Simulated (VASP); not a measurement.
# TePb: cell size and functional, part 2 of 2

Aim: relax TePb at several levels of theory and compare the cells. The starting structure is a measured crystal structure from the Crystallography Open Database. The first relaxation on each setting starts from this cell expanded by 3 % in volume.

VASP 6.6.1.

Results so far: PBEsol 33.45 Å³ an atom; LDA 32.55 Å³ an atom; PBE 35.44 Å³ an atom; PBEsol + D3(BJ) 32.02 Å³ an atom.

### Step 6. Relaxation with r2SCAN

Level of this step: r2SCAN; plane waves and PAW (Pb_d, Te) (VASP).

r2SCAN adds the kinetic-energy density, costs more than a GGA and is run with LASPH.

Contents of INCAR:

```
SYSTEM = TePb
PREC = Accurate
ENCUT = 450
EDIFF = 1E-06
NELM = 100
ISMEAR = 0
SIGMA = 0.03
LREAL = .FALSE.
ALGO = Normal
METAGGA = R2SCAN
LASPH = .TRUE.
NBANDS = 16
LORBIT = 11
LWAVE = .FALSE.
LCHARG = .FALSE.
KPAR = 4
IBRION = 2
NSW = 50
ISIF = 3
EDIFFG = -0.006
```

Contents of POSCAR:

```
TePb
1.0
    0.0000000000      3.2629921796      3.2629921796
    3.2629921796      0.0000000000      3.2629921796
    3.2629921796      3.2629921796      0.0000000000
Pb Te
1 1
Direct
    0.0000000000      0.0000000000      0.0000000000
    0.5000000000      0.5000000000      0.5000000000
```

Contents of KPOINTS:

```
Automatic mesh
0
Gamma
6 6 6
0 0 0
```

Potentials, in the order of the species: Pb_d and Te (PBE family, release 64).

Command:

```bash
$ mpirun -np 4 vasp_std
```

Output:

```text
[banner, memory and clock lines left out]
running    4 mpi-ranks, on    1 nodes
[...]
[... a notice as in an earlier step ...]

 LDA part: xc-table for (None), standard interpolation
 POSCAR, INCAR and KPOINTS ok, starting setup
[...]
entering main loop
       N       E                     dE             d eps       ncg     rms          rms(c)
DAV:   1     0.693668404043E+02    0.69367E+02   -0.88120E+03   512   0.109E+03
DAV:   2    -0.773634720630E+02   -0.14673E+03   -0.14251E+03   544   0.292E+02
DAV:   3    -0.868662502419E+02   -0.95028E+01   -0.94783E+01   672   0.827E+01
DAV:   4    -0.870822634152E+02   -0.21601E+00   -0.21596E+00   640   0.153E+01
[...]
DAV:  12    -0.827059377569E+02   -0.60797E-05   -0.84443E-05   720   0.117E-01    0.186E-02
DAV:  13    -0.827059365201E+02    0.12368E-05   -0.35567E-06   624   0.263E-02    0.802E-03
DAV:  14    -0.827059364379E+02    0.82180E-07   -0.55902E-07   392   0.111E-02
   1 F= -.82705936E+02 E0= -.82705936E+02  d E =-.827059E+02
[...]
DAV:   4    -0.827061226402E+02   -0.43123E-05   -0.86686E-05   568   0.791E-02    0.221E-02
DAV:   5    -0.827061211863E+02    0.14540E-05   -0.27192E-05   592   0.255E-02    0.150E-02
DAV:   6    -0.827061203873E+02    0.79893E-06   -0.30828E-06   624   0.113E-02
   2 F= -.82706120E+02 E0= -.82706120E+02  d E =-.183949E-03
 trial-energy change:   -0.000184  1 .order   -0.000264   -0.000627    0.000100
 step:   0.7340(harm=  0.8621)  dis= 0.00000  next Energy=   -82.706135 (dE=-0.199E-03)
[...]
N       E                     dE             d eps       ncg     rms          rms(c)
DAV:   1    -0.827066853876E+02   -0.56420E-03   -0.18000E-02   640   0.217E+00    0.129E-01
DAV:   2    -0.827062210285E+02    0.46436E-03   -0.96161E-04   656   0.510E-01    0.490E-02
DAV:   3    -0.827061476360E+02    0.73393E-04   -0.33080E-04   656   0.289E-01    0.906E-03
DAV:   4    -0.827061500529E+02   -0.24170E-05   -0.61813E-06   568   0.209E-02    0.580E-03
DAV:   5    -0.827061521673E+02   -0.21143E-05   -0.18202E-06   504   0.677E-03    0.371E-03
DAV:   6    -0.827061527288E+02   -0.56153E-06   -0.26715E-07   296   0.401E-03
   3 F= -.82706153E+02 E0= -.82706153E+02  d E =-.216291E-03
[...]
reached required accuracy - stopping structural energy minimisation
```

Wall time 46 s (4 MPI ranks of AMD EPYC 9R14 (Zen 4), shared host); peak memory 0.69 GiB.

Parts of OUTCAR (step 6):

```text
  Total       -0.0054379     -0.0054379     -0.0054379     -0.0000000      0.0000000     -0.0000000
  in kB       -0.1247722     -0.1247722     -0.1247722     -0.0000000      0.0000000     -0.0000000
  external PRESSURE =      -0.1247722 kB  Pullay stress =       0.0000000 kB

 POSITION                                       TOTAL-FORCE (eV/Angst)
 -----------------------------------------------------------------------------------
      0.00000      0.00000      0.00000        -0.000000      0.000000      0.000000
      3.26837      3.26837      3.26837         0.000000     -0.000000     -0.000000
 -----------------------------------------------------------------------------------
    total drift:                                0.000000     -0.000000     -0.000000

  FREE ENERGIE OF THE ION-ELECTRON SYSTEM (eV)
  ---------------------------------------------------
  free  energy   TOTEN  =       -82.7061527288 eV

  energy  without entropy=      -82.7061527288  energy(sigma->0) =      -82.70615273

[... 2 parts as in an earlier step ...]

[... 2 further parts left out ...]
[key lines of the parts left out:]
E-fermi :   5.2752
```

With r2SCAN the relaxed cell holds 34.914 Å³ an atom, +3.51 % against the measured cell, with a = 6.537 Å. That is +4.39 % from PBEsol.

### Step 7. Relaxation with r2SCAN + rVV10

rVV10 adds a nonlocal correlation energy for dispersion.

Edit INCAR of step 6 so:

```diff
@@ -10,2 +10,6 @@
 METAGGA = R2SCAN
+LUSE_VDW = .TRUE.
+IVDW_NL = 2
+BPARAM = 11.95
+CPARAM = 0.0093
 LASPH = .TRUE.
```

POSCAR is that of step 6.

KPOINTS is that of step 6.

Command:

```bash
$ mpirun -np 4 vasp_std
```

Output:

```text
[banner, memory and clock lines left out]
running    4 mpi-ranks, on    1 nodes
[...]
|                                                                             |
|               ----> ADVICE to this user running VASP <----                  |
|                                                                             |
|     You have switched on vdW-DFT.                                           |
|     This routine was written and supplied by Jiri Klimes. We recommend      |
|     that you carefully read and cite the following publications:            |
|       J. Klimes, D.R. Bowler, A. Michelides                                 |
|          J. Phys.: Cond Matt. 22 022201 (2010)                              |
|       J. Klimes, D.R. Bowler, A. Michelides                                 |
|          Phys. Rev. B. 83, 195131 (2011)                                    |
|     and references therein.                                                 |
|                                                                             |

[...]
Total rVV10 correction in eV:      0.5633037    24.6817121
DAV:  13    -0.821417383602E+02    0.13453E-05   -0.35364E-06   616   0.264E-02    0.864E-03
Total rVV10 correction in eV:      0.5633116    24.6817121
Total rVV10 correction in eV:      0.5633116    24.6817121
Total rVV10 correction in eV:      0.5633116    24.6817121
Total rVV10 correction in eV:      0.5633116    24.6817121
DAV:  14    -0.821417382844E+02    0.75790E-07   -0.65398E-07   376   0.120E-02
Total rVV10 correction in eV:      0.5633135    24.6817121
Total rVV10 correction in eV:      0.5633135    24.6817121
Total rVV10 correction in eV:      0.5633135    24.6817121
Total rVV10 correction in eV:      0.5633135    24.6817121
Total rVV10 correction in eV:      0.5633153    24.6817121
Total rVV10 correction in eV:      0.5633153    24.6817121
Total rVV10 correction in eV:      0.5633153    24.6817121
Total rVV10 correction in eV:      0.5633153    24.6817121
   1 F= -.82141738E+02 E0= -.82141738E+02  d E =-.821417E+02
[... from here on, the cycles between the ionic steps are left out ...]
   2 F= -.82142880E+02 E0= -.82142880E+02  d E =-.114180E-02
   3 F= -.82143038E+02 E0= -.82143038E+02  d E =-.130019E-02
   4 F= -.82143036E+02 E0= -.82143036E+02  d E =-.129744E-02
[...]
reached required accuracy - stopping structural energy minimisation
```

Wall time 2.5 min (4 MPI ranks); peak memory 1.2 GiB; 10 min of CPU time.

Parts of OUTCAR (step 7):

```text
  Total       -0.0017459     -0.0017459     -0.0017459      0.0000000      0.0000000     -0.0000000
  in kB       -0.0407074     -0.0407074     -0.0407074      0.0000000      0.0000000     -0.0000000
  external PRESSURE =      -0.0407074 kB  Pullay stress =       0.0000000 kB

 POSITION                                       TOTAL-FORCE (eV/Angst)
 -----------------------------------------------------------------------------------
      0.00000      0.00000      0.00000         0.000000      0.000000     -0.000000
      3.25092      3.25092      3.25092         0.000000      0.000000      0.000000
 -----------------------------------------------------------------------------------
    total drift:                                0.000000     -0.000000     -0.000000

  FREE ENERGIE OF THE ION-ELECTRON SYSTEM (eV)
  ---------------------------------------------------
  free  energy   TOTEN  =       -82.1430357271 eV

  energy  without entropy=      -82.1430357271  energy(sigma->0) =      -82.14303573

[... 2 parts as in an earlier step ...]

[... 2 further parts left out ...]
[key lines of the parts left out:]
E-fermi :   5.4078
```

With r2SCAN + rVV10 the relaxed cell holds 34.357 Å³ an atom, +1.86 % against the measured cell, with a = 6.502 Å. That is +2.73 % from PBEsol.

### Step 8. The runs compared

```
          level  volume (Å³/atom)  against the measured cell (%)   a (Å)  pressure left (GPa)  core minutes
         PBEsol            33.446                          -0.84  6.4438                  0.0          1.11
            LDA            32.549                           -3.5  6.3857                  0.0         0.907
            PBE            35.436                           5.06  6.5692                -0.01          1.07
PBEsol + D3(BJ)            32.021                          -5.06   6.351                 0.02          1.17
         r2SCAN            34.914                           3.51  6.5367                -0.01          3.07
 r2SCAN + rVV10            34.357                           1.86  6.5018                  0.0          10.1
```

Core minutes are wall time times ranks, summed over the relaxations behind a row (those for a bulk modulus apart), on shared hosts.

### Step 9. Outcome

* volume, PBEsol: 33.45 Å³/atom
* volume, LDA: 32.55 Å³/atom
* volume, PBE: 35.44 Å³/atom
* volume, PBEsol + D3(BJ): 32.02 Å³/atom
* volume, r2SCAN: 34.91 Å³/atom
* volume, r2SCAN + rVV10: 34.36 Å³/atom

Across 6 levels the volume of TePb spans 10.7 %, from 32.02 Å³ an atom (PBEsol + D3(BJ)) to 35.44 Å³ (PBE). Against the measured volume of the starting structure, PBEsol comes nearest (-0.8 %) and PBEsol + D3(BJ) lies farthest (-5.1 %). The measured cell holds zero-point expansion and, unless it was taken cold, thermal expansion, which the runs lack, so small differences decide nothing. Adding D3(BJ) to PBEsol changes the volume by -4.3 %. Adding rVV10 to r2SCAN changes the volume by -1.6 %. LASPH is on in some of these runs and off in others, which adds a little to the differences. Spin-orbit coupling is left out of all runs, which can matter with elements this heavy. All runs keep the symmetry of the start, so they can't find a distortion of lower symmetry. Further runs on this material are not shown.

[Lines on the potential files, build, host, timing and source positions are cut from VASP's logs without a mark.]

[Logs are printed without paths, hosts, clocks, repeated set-up lines and the standing remarks that a program may print on its own settings, such as how far it seeks lower states.]

[Hosts, paths, dates, database ids (printed as entryN), source tags and the programs' standing remarks are cut or masked in the printed files.]
